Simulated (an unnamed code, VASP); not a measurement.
# Zn11Cd5Se16 (Cd0.325Zn0.675Se, zincblende): VASP beside the unnamed code

Aim: how closely do two programs agree when they are given the same cell, functional and k mesh? The cell is invented: As first built, before any earlier steps moved the atoms or strained the cell (in the runner's words): 1x2x2 conventional cells of the ZnSe type (32 atoms: 11 Zn, 16 Se, 5 Cd); Zn/Cd share their sites, one random draw; start lattice by linear mixing of the end members' cells; atoms moved at random by 0.02 A. It may not be a known or stable phase. The structure shown is the end of the unnamed-code relaxation below.

Main program and level: unnamed code; plane waves, with VASP 6.6.1 beside it; PBE.

### Step 1. Starting point

The cell holds 32 atoms: 11 Zn, 16 Se and 5 Cd. Cell: a = 5.870 Å, b = 11.757 Å, c = 11.757 Å, α = 89.9°, β = 90.0°, γ = 90.0°. It derives from ZnSe (ZnSe type, space group 216), repeated 1×2×2. As first built, before any earlier steps moved the atoms or strained the cell (in the runner's words): 1x2x2 conventional cells of the ZnSe type (32 atoms: 11 Zn, 16 Se, 5 Cd); Zn/Cd share their sites, one random draw; start lattice by linear mixing of the end members' cells; atoms moved at random by 0.02 A.

### Step 2. The unnamed code: relaxation, PBE

The unnamed code runs on its default PAW (the set named soft_2) files.

This run makes the geometry at which the two programs are then compared.

The input, input.yaml:

```yaml
crystal:
  lattice:
    - [5.82131, 0.0, 0.0]
    - [0.0, 11.64261, 0.0]
    - [0.0, 0.0, 11.64261]
  atoms:
    - { symbol: Zn, position: [0.00123, 0.00018, 0.9984] }
    - { symbol: Zn, position: [0.9999, 0.25119, 0.24769] }
    - { symbol: Zn, position: [0.49843, 0.99673, 0.24778] }
    - { symbol: Zn, position: [0.49367, 0.2496, 0.99782] }
    - { symbol: Zn, position: [0.00093, 0.00027, 0.49968] }
    - { symbol: Zn, position: [0.49135, 0.99907, 0.74992] }
    - { symbol: Zn, position: [0.50039, 0.24737, 0.49918] }
    - { symbol: Zn, position: [0.99664, 0.49861, 0.00182] }
    - { symbol: Zn, position: [0.49723, 0.74994, 0.00152] }
    - { symbol: Zn, position: [0.99799, 0.74981, 0.75019] }
    - { symbol: Zn, position: [0.50022, 0.4979, 0.75013] }
    - { symbol: Se, position: [0.25467, 0.12234, 0.37648] }
    - { symbol: Se, position: [0.25041, 0.3739, 0.12844] }
    - { symbol: Se, position: [0.75262, 0.12294, 0.12513] }
    - { symbol: Se, position: [0.75198, 0.37468, 0.37617] }
    - { symbol: Se, position: [0.24977, 0.12615, 0.87747] }
    - { symbol: Se, position: [0.24768, 0.37535, 0.6242] }
    - { symbol: Se, position: [0.75044, 0.12296, 0.624] }
    - { symbol: Se, position: [0.74933, 0.37654, 0.87697] }
    - { symbol: Se, position: [0.24545, 0.62363, 0.37611] }
    - { symbol: Se, position: [0.24315, 0.8742, 0.12483] }
    - { symbol: Se, position: [0.75432, 0.62618, 0.12444] }
    - { symbol: Se, position: [0.74873, 0.87457, 0.37762] }
    - { symbol: Se, position: [0.24853, 0.62448, 0.87561] }
    - { symbol: Se, position: [0.24959, 0.87466, 0.62309] }
    - { symbol: Se, position: [0.74996, 0.62424, 0.627] }
    - { symbol: Se, position: [0.75224, 0.87496, 0.87615] }
    - { symbol: Cd, position: [0.99883, 0.25181, 0.74999] }
    - { symbol: Cd, position: [0.002, 0.74778, 0.2506] }
    - { symbol: Cd, position: [0.4942, 0.4965, 0.24948] }
    - { symbol: Cd, position: [0.99691, 0.50028, 0.50386] }
    - { symbol: Cd, position: [0.49714, 0.74893, 0.50035] }
kpoints:
  mp_grid: { grid: [3, 2, 2], shift: [0.0, 0.5, 0.5] }
hamiltonian:
  xc: pbe
scf:
  occupations: { method: fermi_dirac, width: 0.01 }
output:
  forces: true
  stress: true
relax:
  f_tol: 0.02
  max_steps: 45
  cell: { stress_tol: 0.1 }
```

On the command line:

```bash
$ dft run input.yaml --threads 8 --pin off --max-ram 15360MiB --backend cpu --events-out ev --progress --plain --runs-dir out
```

Numbers of over 12 decimals in the logs are rounded to 6 here.

Log:

```text
The last accepted step is kept in <dir> (removed where the run ends without a failure and the disk answers)
Engine: dft, aarch64-unknown-linux-gnu
Pseudopotentials: kind: paw
Pseudopotential: Zn, paw, valence charge 12, recommended cutoff 420 eV (normal), Zn.paw
Pseudopotential: Se, paw, valence charge 16, recommended cutoff 420 eV (normal), Se.paw
Pseudopotential: Cd, paw, valence charge 20, recommended cutoff 420 eV (normal), Cd.paw
Functional definition: PBE
  parameter kappa = 0.804
  parameter beta = 0.066725
  exchange = pbe_x(kappa = kappa, mu = beta*pi^2/3)
  correlation = pbe_c(beta = beta)
Crystal: 32 atoms, lattice volume = 789.081 Å³
Basis set: ecut = 420 eV, 15523 PW (Γ), exchange–correlation on 80×160×160 points (8 copies of the dense FFT grid, shifted against one another)
Bands: 293, of which v1, the nominal top of the filled ones, is band 244 counted from 1 (243 counted from 0)
Symmetry: 1 space group operations
Space group: P1 (ITA 1), of the structure as read, at distance tolerance 9.2e-5 Å
k-points: 6 of 12 (time reversal used)
Non-local potential: Zn, projectors of the file, l = 0: 2, l = 1: 2, l = 2: 3, l = 3: 1
Non-local potential: Se, projectors of the file, l = 0: 2, l = 1: 2, l = 2: 3, l = 3: 1
Non-local potential: Cd, projectors of the file, l = 0: 3, l = 1: 2, l = 2: 2, l = 3: 1
PAW form: soft (Blöchl's): semilocal exchange-correlation on the pseudo side does not see the compensation charge
PAW one-centre angular grid: Zn, 590 points (default); XC on 64 Gauss nodes
PAW one-centre angular grid: Se, 590 points (default); XC on 64 Gauss nodes
PAW one-centre angular grid: Cd, 590 points (default); XC on 64 Gauss nodes
Initial density: superposition of atomic densities (neutral atoms: chi_scale 0, normalization atom), corrected by the library's trained network
Initial wavefunctions: pseudopotential atomic-orbital guess
Functional: x = pbe(κ = 0.804, μ = 0.219515), c = pbe(β = 0.066725)
SCF iter   1: F=—  HF=-165306.919725 eV  |F-HF|=—  |Δ(HF+E_count)|=         —  Δρ=9.04e-4  dr2=2.08e-2  ethr=1.77e-3  ⟨swp⟩=6.0  Hψ=6193  notcnv=0  defer=6
preconditioner: auto → Resta (q_TF=auto, 2.518 Å⁻¹)  ε∞=5.0  [insulator: Δε(μ)=1.792 eV  Ē_g=11.192 eV  σ=0.010 eV  W_gap=1.00  n_scr=224 (ndim 8)  ℏωp=22.4 eV  f_vac=0.150  D(μ)=0.00/eV (n_scr^D=0)  ε∞_Penn≈5.0]
SCF iter   2: F=—  HF=-165306.923879 eV  |F-HF|=—  |Δ(HF+E_count)|=   4.15e-3  Δρ=4.96e-4  dr2=4.15e-3  ethr=4.27e-6  ⟨swp⟩=2.0  Hψ=2928  notcnv=0  defer=252
SCF iter   3: F=—  HF=-165306.923963 eV  |F-HF|=—  |Δ(HF+E_count)|=   8.36e-5  Δρ=3.28e-4  dr2=7.64e-4  ethr=8.51e-7  ⟨swp⟩=2.0  Hψ=2317  notcnv=0  defer=252
SCF iter   4: F=—  HF=-165306.923801 eV  |F-HF|=—  |Δ(HF+E_count)|=   1.62e-4  Δρ=1.23e-4  dr2=1.54e-4  ethr=1.57e-7  ⟨swp⟩=2.0  Hψ=2124  notcnv=0  defer=252
SCF iter   5: F=—  HF=-165306.923948 eV  |F-HF|=—  |Δ(HF+E_count)|=   1.47e-4  Δρ=5.40e-5  dr2=2.78e-5  ethr=3.15e-8  ⟨swp⟩=2.0  Hψ=2928  notcnv=0  defer=252
SCF iter   6: F=—  HF=-165306.923249 eV  |F-HF|=—  |Δ(HF+E_count)|=   7.00e-4  Δρ=1.87e-5  dr2=3.46e-6  ethr=5.71e-9  ⟨swp⟩=2.0  Hψ=2940  notcnv=0  defer=252
SCF iter   7: F=—  HF=-165306.923254 eV  |F-HF|=—  |Δ(HF+E_count)|=   5.53e-6  Δρ=7.92e-6  dr2=4.48e-7  ethr=7.09e-10  ⟨swp⟩=2.0  Hψ=2370  notcnv=0  defer=252
SCF iter   8: F=—  HF=-165306.923255 eV  |F-HF|=—  |Δ(HF+E_count)|=   1.02e-6  Δρ=3.93e-6  dr2=7.78e-8  ethr=2.05e-11  ⟨swp⟩=4.0  Hψ=6054  notcnv=0
SCF iter   9: F=-165306.923255 eV  HF=-165306.923255 eV  |F-HF|=3.96e-9  |Δ(HF+E_count)|=   1.85e-8  Δρ=1.58e-6  dr2=1.50e-8  ethr=1.59e-11  ⟨swp⟩=4.0  Hψ=5658  notcnv=0
SCF 1 converged in 9 iterations: F = -165306.923255 eV  dr2 = 1.50e-8
  greatest PAW one-centre occupation: 1.000 electrons in one spin orbital (limit 2), on the Cd atom at site 30 (counted from 0), in its partial waves of l = 0
relax step   1: F+E_penalty+E_count = -165306.92325509 eV  Δ(F+E_penalty+E_count) = +0.000e0 eV  max|allowed force component| = 1.786e0 eV/Å  Δτ_max = 0.0000 Å  P = +2.457 GPa  Ω = 789.081 Å³  (9 SCF iters, dr2 threshold 1.00e-7 eV, accepted)
[...]
relax step   3: F+E_penalty+E_count = -165308.52323514 eV  Δ(F+E_penalty+E_count) = -5.008e-2 eV  max|allowed force component| = 5.589e-2 eV/Å  Δτ_max = 0.0518 Å  P = +0.093 GPa  Ω = 809.794 Å³  energy of the carried Pulay correction = -5.790e-3 eV  (7 SCF iters, dr2 threshold 2.63e-6 eV, accepted)
[...]
relax step   4: F+E_penalty+E_count = -165308.52529789 eV  Δ(F+E_penalty+E_count) = -2.063e-3 eV  max|allowed force component| = 5.950e-3 eV/Å  Δτ_max = 0.0111 Å  P = +0.002 GPa  Ω = 811.361 Å³  energy of the carried Pulay correction = -6.222e-3 eV  (7 SCF iters, dr2 threshold 1.95e-7 eV, accepted)
[...]
relax step   5: F+E_penalty+E_count = -165308.53169484 eV  Δ(F+E_penalty+E_count) = -6.397e-3 eV  max|allowed force component| = 5.785e-3 eV/Å  Δτ_max = 0.0000 Å  P = +0.002 GPa  Ω = 811.361 Å³  stress off target by 7.37e-3 GPa  SCF on the basis re-selected at this cell (its energy is not comparable with the rows above)  (8 SCF iters)
basis re-selected at this cell: Δ(F+E_penalty+E_count) = -6.397e-3 eV, ΔP = -0.000 GPa vs the last step (what re-selecting the basis moved, of the pressure what is left beyond the Pulay correction that the steps carried, after the strain that the cell walked since its last selection, with what the two solves' SCF thresholds leave and, on support functions, any second-order correction that the steps lacked; it is no m [...]
SCF converged after 8 iterations
Free energy (F): -165308.531695 eV
Harris-Foulkes:  -165308.531695 eV  (|F-HF|=8.44e-10)
Internal energy: -165308.531695 eV  (E = F + TS)
E sigma→0 (E₀):  -165308.531695 eV
Fermi energy:    7.359122 eV
--- Per-component energies (eV) ---
  E_band       = -8846.920101
  E_kinetic    = 5855.951042
  E_local      = -81282.714187  (includes V_loc(G=0)·N_el)
  E_nonlocal   = -2603.456390
  E_hartree    = 38002.035431
  E_xc         = -4053.210816
  E_vxc        = -3241.365611  (∫ρ·V_xc dr)
  E_paw        = -71113.770926  (= ΣΔE_a)
  E_vpaw       = -3579.394543  (= ΣTr[D̂ρ^β])
  E_aug_tail   = -0.013204  (compensation charges beyond the density's cutoff)
  E_ewald      = -50113.352644
  E_smearing   = -0.000000  (= −TS)
  E_closure    = 0.000000  (closes the sum)
  Σ components = -165308.531695   (vs F -165308.531695, Δ=0.00e0)
--- Forces (eV/Å), atoms counted from 1 ---
  atom   1  Zn    -0.00354659    -0.00069628     0.00086107
  atom   2  Zn     0.00072798    -0.00165266     0.00205121
  atom   3  Zn    -0.00250155     0.00202671     0.00186752
  atom   4  Zn     0.00144898    -0.00228827     0.00134543
  atom   5  Zn     0.00283354     0.00076612    -0.00080631
  atom   6  Zn     0.00142035    -0.00105439     0.00117618
  atom   7  Zn    -0.00290997     0.00030344    -0.00047507
  atom   8  Zn     0.00366380    -0.00010155    -0.00017165
  atom   9  Zn    -0.00163120     0.00047687    -0.00181802
  atom  10  Zn    -0.00009113     0.00053454    -0.00075722
  atom  11  Zn    -0.00329683     0.00113399    -0.00017099
  atom  12  Se     0.00122548    -0.00069136     0.00089922
  atom  13  Se    -0.00065430     0.00433223     0.00097742
  atom  14  Se    -0.00023694     0.00078207    -0.00205790
  atom  15  Se    -0.00105612     0.00414333    -0.00296819
  atom  16  Se    -0.00012438     0.00247556    -0.00136462
  atom  17  Se    -0.00115246     0.00110719     0.00095720
  atom  18  Se     0.00138595     0.00066113     0.00140167
  atom  19  Se     0.00126774    -0.00155768    -0.00001859
  atom  20  Se     0.00023247     0.00181077    -0.00135969
  atom  21  Se     0.00197724    -0.00435167     0.00312279
  atom  22  Se    -0.00067957    -0.00211143     0.00525707
  atom  23  Se    -0.00060449    -0.00578542    -0.00055852
  atom  24  Se    -0.00009835    -0.00076820     0.00070512
  atom  25  Se     0.00024045    -0.00207939    -0.00168186
  atom  26  Se    -0.00042465     0.00076462    -0.00428494
  atom  27  Se    -0.00038645    -0.00009261    -0.00061090
  atom  28  Cd     0.00088325    -0.00308146     0.00057487
  atom  29  Cd     0.00152830     0.00402546    -0.00141324
  atom  30  Cd     0.00030173     0.00098451    -0.00057945
  atom  31  Cd     0.00272471    -0.00108968    -0.00194399
  atom  32  Cd    -0.00246737     0.00107351     0.00184435
  max |Σ_I F_I| component: 3.85e-7 eV/Å
--- Stress (GPa, compression-positive) ---
        0.004562       0.000304       0.000586
        0.000304       0.000964       0.006238
        0.000586       0.006238       0.001028
  P = ⅓ Tr σ = 0.0022 GPa (0.022 kbar)
--- Relaxed structure (4 steps of the walk, 4 accepted, 1 SCFs on fresh bases) ---
  F+E_penalty+E_count = -165308.53169484 eV   max|allowed force component| = 5.785e-3 eV/Å   (the final SCF, on the basis selected at the relaxed cell)
  cell:  # Å, volume = 811.3609 Å³
    - [5.870090, 5.01908130351862e-6, -2.0412448573452624e-5]
    - [1.0038153985126873e-5, 11.756708, 0.00555933]
    - [-4.08248620818622e-5, 0.00555933, 11.756652]
  atoms:
    - { symbol: Zn, position: [0.00124594, -4.685130924129489e-6, 0.999723] }
    - { symbol: Zn, position: [0.998668, 0.241493, 0.247063] }
    - { symbol: Zn, position: [0.499762, 1.006088, 0.247113] }
    - { symbol: Zn, position: [0.497735, 0.246482, 1.002127] }
    - { symbol: Zn, position: [-0.0024428, 0.00413819, 0.500602] }
    - { symbol: Zn, position: [0.497748, 0.997490, 0.753159] }
    - { symbol: Zn, position: [0.499244, 0.241311, 0.498039] }
    - { symbol: Zn, position: [0.997420, 0.499153, -0.00442822] }
    - { symbol: Zn, position: [0.499732, 0.752535, -0.00640824] }
    - { symbol: Zn, position: [0.998799, 0.752626, 0.758302] }
    - { symbol: Zn, position: [0.499188, 0.501570, 0.758293] }
    - { symbol: Se, position: [0.246923, 0.123224, 0.373709] }
    - { symbol: Se, position: [0.226651, 0.364109, 0.115642] }
    - { symbol: Se, position: [0.751152, 0.123467, 0.122231] }
    - { symbol: Se, position: [0.751900, 0.356499, 0.374061] }
    - { symbol: Se, position: [0.263209, 0.117850, 0.881784] }
    - { symbol: Se, position: [0.286219, 0.371383, 0.628238] }
    - { symbol: Se, position: [0.734013, 0.116654, 0.621908] }
    - { symbol: Se, position: [0.733965, 0.377809, 0.883033] }
    - { symbol: Se, position: [0.250916, 0.624946, 0.374693] }
    - { symbol: Se, position: [0.269594, 0.883581, 0.116103] }
    - { symbol: Se, position: [0.747459, 0.625608, 0.109167] }
    - { symbol: Se, position: [0.747685, 0.890584, 0.374033] }
    - { symbol: Se, position: [0.246971, 0.625924, 0.876467] }
    - { symbol: Se, position: [0.226741, 0.883967, 0.635501] }
    - { symbol: Se, position: [0.751719, 0.625779, 0.643270] }
    - { symbol: Se, position: [0.751178, 0.877480, 0.876258] }
    - { symbol: Cd, position: [0.997985, 0.247816, 0.751940] }
    - { symbol: Cd, position: [-0.00145696, 0.756254, 0.243345] }
    - { symbol: Cd, position: [0.499457, 0.491291, 0.242919] }
    - { symbol: Cd, position: [0.996895, 0.493844, 0.506076] }
    - { symbol: Cd, position: [0.499654, 0.756801, 0.508159] }
```

It took 2.3 min on 8 threads of Arm Neoverse V2, shared host; peak memory 6.3 GiB.

The column dr2 measures how far the density is from self-consistency, as an energy; F and HF (Harris–Foulkes) agree once it is small.

(Part 1 of 2 ends here.)

[Lines on the potential files, build, host, timing and source positions are cut from VASP's logs without a mark.]

[Logs are printed without paths, hosts, clocks, repeated set-up lines and the standing remarks that a program may print on its own settings, such as how far it seeks lower states.]

[Hosts, paths, dates, database ids (printed as entryN), source tags and the programs' standing remarks are cut or masked in the printed files.]

[VASP runs that did not converge can be left out without a line of their own.]
